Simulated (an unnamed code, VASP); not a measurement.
# Cross-check of SnTe between VASP and the unnamed code

Wanted: the spread between two codes on one cell, functional and k mesh. The cell is taken from a series of runs on this material, whose earlier steps may have relaxed, scaled, displaced or heated it; both programs get it as it stands.

Program: the unnamed code. Level of theory: plane waves, with VASP 6.6.1 beside it; HSE06, spin-orbit coupling. Results are calculated unless marked as measured.

## Step 1: The starting structure

It takes space group Fm-3m (No. 225, cubic). The conventional cell has a = 6.313 Å, b = 6.313 Å, c = 6.313 Å, α = 90.00°, β = 90.00°, γ = 90.00°. Nearest to Sn lie 6 Te at 3.16 Å. Te has 6 Sn at 3.16 Å nearest. Farther neighbours and most contacts between anions are not listed.

## Step 2: VASP: single point, HSE06, spin-orbit coupling

A single point takes one fixed geometry, so differences don't come from the geometry; what else differs is listed under the comparison.

Lines of VASP's logs that name or quote its potential files are left out.

The run reads the wave functions of an earlier VASP run, which isn't shown here.

Input file INCAR:

```
SYSTEM = SnTe
PREC = Accurate
ENCUT = 400
EDIFF = 1E-06
NELM = 100
ISMEAR = 0
SIGMA = 0.01
LREAL = .FALSE.
ALGO = Normal
LHFCALC = .TRUE.
AEXX = 0.25
GGA = PE
HFSCREEN = 0.208
LASPH = .TRUE.
LNONCOLLINEAR = .TRUE.
MAGMOM = 0 0 0 0 0 0
NBANDS = 32
GGA_COMPAT = .FALSE.
LSORBIT = .TRUE.
PRECFOCK = Fast
LORBIT = 11
LWAVE = .FALSE.
LCHARG = .FALSE.
KPAR = 16
ISIF = 2
```

Input file POSCAR:

```
SnTe
1.0
    0.0000000000      3.1565000000      3.1565000000
    3.1565000000      0.0000000000      3.1565000000
    3.1565000000      3.1565000000      0.0000000000
Sn Te
1 1
Direct
    0.0000000000      0.0000000000      0.0000000000
    0.5000000000      0.5000000000      0.5000000000
```

Input file KPOINTS:

```
Automatic mesh
0
Gamma
6 6 6
0 0 0
```

Potentials, in the order of the species: Sn_d and Te (PBE family, release 64).

Started as:

```console
$ mpirun -np 16 vasp_ncl
```

Numbers of over 12 decimals in the logs are rounded to 6 here.

The log of the run:

```text
[banner, memory and clock lines left out]
running   16 mpi-ranks, on    1 nodes
 distrk:  each k-point on    1 cores,   16 groups
 distr:  one band on    1 cores,    1 groups

 POSCAR found type information on POSCAR SnTe
 POSCAR found :  2 types and       2 ions
|                                                                             |
|           W    W    AA    RRRRR   N    N  II  N    N   GGGG   !!!           |
|           W    W   A  A   R    R  NN   N  II  NN   N  G    G  !!!           |
|           W    W  A    A  R    R  N N  N  II  N N  N  G       !!!           |
|           W WW W  AAAAAA  RRRRR   N  N N  II  N  N N  G  GGG   !            |
|           WW  WW  A    A  R   R   N   NN  II  N   NN  G    G                |
|           W    W  A    A  R    R  N    N  II  N    N   GGGG   !!!           |
|                                                                             |
|     For optimal performance we recommend to set                             |
|       NCORE = 2 up to number-of-cores-per-socket                            |
|     NCORE specifies how many cores store one orbital (NPAR=cpu/NCORE).      |
|     This setting can greatly improve the performance of VASP for DFT.       |
|     The default, NCORE=1 might be grossly inefficient on modern             |
|     multi-core architectures or massively parallel machines. Do your        |
|     Unfortunately you need to use the default for GW and RPA                |
|     calculations (for HF NCORE is supported but not extensively tested      |
|     yet).                                                                   |
|                                                                             |

 LDA part: xc-table for (Slater+PW92), standard interpolation
 found WAVECAR, reading the header
 POSCAR, INCAR and KPOINTS ok, starting setup
 FFT: planning ... GRIDC
 FFT: planning ... GRID_SOFT
 FFT: planning ... GRID
 reading WAVECAR
 the WAVECAR file was read successfully
 initial charge from wavefunction
 entering main loop
       N       E                     dE             d eps       ncg     rms          rms(c)
DAV:   1    -0.915592477016E+01   -0.91559E+01   -0.11017E+00  1040   0.807E+00    0.100E+01
DAV:   2    -0.916356902805E+01   -0.76443E-02   -0.36107E-02  1216   0.149E+00    0.643E+00
DAV:   3    -0.916252908333E+01    0.10399E-02   -0.20097E-03  1464   0.329E-01    0.398E+00
DAV:   4    -0.916233046605E+01    0.19862E-03   -0.54250E-04  1192   0.158E-01    0.240E+00
DAV:   5    -0.916232554690E+01    0.49192E-05   -0.11335E-04  1232   0.876E-02    0.145E+00
DAV:   6    -0.916233325419E+01   -0.77073E-05   -0.13043E-05  1192   0.394E-02    0.873E-01
DAV:   7    -0.916234333977E+01   -0.10086E-04   -0.50348E-06  1064   0.200E-02    0.524E-01
DAV:   8    -0.916235244066E+01   -0.91009E-05   -0.18895E-06  1072   0.119E-02    0.315E-01
DAV:   9    -0.916235785320E+01   -0.54125E-05   -0.54643E-07   704   0.648E-03    0.189E-01
DAV:  10    -0.916236201848E+01   -0.41653E-05   -0.32641E-07   672   0.530E-03    0.114E-01
DAV:  11    -0.916236476814E+01   -0.27497E-05   -0.11374E-07   632   0.357E-03    0.687E-02
DAV:  12    -0.916236616984E+01   -0.14017E-05   -0.69177E-08   608   0.245E-03    0.413E-02
DAV:  13    -0.916236710478E+01   -0.93495E-06   -0.21880E-08   608   0.171E-03
   1 F= -.91623671E+01 E0= -.91623671E+01  d E =-.926681E-18  mag=    -0.0000    -0.0000    -0.0000
```

Parts of OUTCAR (step 2):

```text
ion  position               nearest neighbor table
   1  0.000  0.000  0.000-   2 3.16   2 3.16   2 3.16   2 3.16   2 3.16   2 3.16
   2  0.500  0.500  0.500-   1 3.16   1 3.16   1 3.16   1 3.16   1 3.16   1 3.16

  LATTYP: Found a face centered cubic cell.
 ALAT       =     6.3130000000

 Subroutine GETGRP returns: Found 48 space group operations
 (whereof 48 operations were pure point group operations)

The static configuration has the point symmetry O_h .

 Found     16 irreducible k-points:

   k-points           NKPTS =     16   k-points in BZ     NKDIM =    216   number of bands    NBANDS=     32

   dimension x,y,z NGX =    30 NGY =   30 NGZ =   30
   dimension x,y,z NGXF=    60 NGYF=   60 NGZF=   60

   ENCUT  =  400.0 eV  29.40 Ry    5.42 a.u.   7.28  7.28  7.28*2*pi/ulx,y,z

   NELECT =      20.0000    total number of electrons

 k-points in reciprocal lattice and weights: Automatic mesh
   0.00000000  0.00000000  0.00000000       0.005
   0.16666667  0.00000000  0.00000000       0.037
   0.33333333  0.00000000  0.00000000       0.037
   0.50000000  0.00000000  0.00000000       0.019
   0.16666667  0.16666667  0.00000000       0.028
   0.33333333  0.16666667  0.00000000       0.111
   0.50000000  0.16666667  0.00000000       0.111
  -0.33333333  0.16666667  0.00000000       0.111
  -0.16666667  0.16666667  0.00000000       0.056
[...]
-0.33333333  0.33333333  0.16666667       0.111
  -0.33333333  0.50000000  0.16666667       0.056

  exchange ACFDT corr.  =         0.00000000  see jH, gK, PRB 81, 115126

 average (electrostatic) potential at core
       1 -94.6836       2 -83.9980

 E-fermi :   6.8774

 k-point     1 :       0.0000    0.0000    0.0000
  band No.  band energies     occupation
    ...
     16       3.6709      1.00000
     17       4.5303      1.00000
     18       4.5303      1.00000
     19       4.5303      1.00000
     20       4.5303      1.00000
     21      10.0830      0.00000
     22      10.0830      0.00000
     23      10.9328      0.00000
     24      10.9328      0.00000
     25      10.9328      0.00000
    ...

 k-point     2 :       0.1667    0.0000    0.0000
  band No.  band energies     occupation
    ...
     16       3.9156      1.00000
     17       4.5729      1.00000
     18       4.5729      1.00000
     19       5.2748      1.00000
     20       5.2748      1.00000
     21       9.0278      0.00000
     22       9.0278      0.00000
     23       9.6697      0.00000
     24       9.6697      0.00000
     25       9.6958      0.00000
    ...

 k-point     3 :       0.3333    0.0000    0.0000
  band No.  band energies     occupation
    ...
     16       4.1296      1.00000
     17       4.7301      1.00000
     18       4.7301      1.00000
     19       6.1852      1.00000
     20       6.1852      1.00000
     21       7.6217      0.00000
     22       7.6217      0.00000
     23       8.1487      0.00000
     24       8.1487      0.00000
     25       8.1511      0.00000
    ...

  Total        0.2320523      0.2320523      0.2320523      0.0000000      0.0000000      0.0000000
  in kB        5.9108384      5.9108384      5.9108384      0.0000000      0.0000000      0.0000000
  external PRESSURE =       5.9108384 kB  Pullay stress =       0.0000000 kB

  energy-cutoff  :      400.00
  volume of cell :       62.90
      direct lattice vectors                 reciprocal lattice vectors
     0.000000000  3.156500000  3.156500000    -0.158403295  0.158403295  0.158403295
     3.156500000  0.000000000  3.156500000     0.158403295 -0.158403295  0.158403295
     3.156500000  3.156500000  0.000000000     0.158403295  0.158403295 -0.158403295

 POSITION                                       TOTAL-FORCE (eV/Angst)
 -----------------------------------------------------------------------------------
      0.00000      0.00000      0.00000         0.000000     -0.000000      0.000000
      3.15650      3.15650      3.15650        -0.000000      0.000000     -0.000000
 -----------------------------------------------------------------------------------
    total drift:                                0.000003      0.000002      0.000002

  FREE ENERGIE OF THE ION-ELECTRON SYSTEM (eV)
  ---------------------------------------------------
  free  energy   TOTEN  =        -9.1623671048 eV

  energy  without entropy=       -9.1623671048  energy(sigma->0) =       -9.16236710

 Spin-Orbit-Coupling matrix elements
 Ion:    1  E_soc:     -0.0905498
 Ion:    2  E_soc:     -0.1899007

 total charge
# of ion       s       p       d       tot
------------------------------------------
    1        1.403   0.713   9.988  12.104
    2        1.347   2.106   0.029   3.482
--------------------------------------------------
tot          2.750   2.819  10.017  15.586

 magnetization (x)
# of ion       s       p       d       tot
------------------------------------------
    1        0.000   0.000  -0.000   0.000
    2       -0.000  -0.000  -0.000  -0.000
--------------------------------------------------
tot          0.000  -0.000  -0.000   0.000

 magnetization (y)
# of ion       s       p       d       tot
------------------------------------------
    1        0.000  -0.000  -0.000   0.000
    2        0.000   0.000   0.000   0.000
--------------------------------------------------
tot          0.000  -0.000  -0.000   0.000

 magnetization (z)
# of ion       s       p       d       tot
------------------------------------------
    1        0.000   0.000  -0.000   0.000
    2       -0.000   0.000  -0.000   0.000
--------------------------------------------------
tot          0.000   0.000  -0.000   0.000

[... 3 further parts left out ...]
```

The run ends at a pressure of 0.59 GPa.

(Part 1 of 2 ends here.)

[Lines on the potential files, build, host, timing and source positions are cut from VASP's logs without a mark.]

[Logs are printed without paths, hosts, clocks, repeated set-up lines and the standing remarks that a program may print on its own settings, such as how far it seeks lower states.]

[Hosts, paths, dates, database ids (printed as entryN), source tags and the programs' standing remarks are cut or masked in the printed files.]

[VASP runs that did not converge can be left out without a line of their own.]
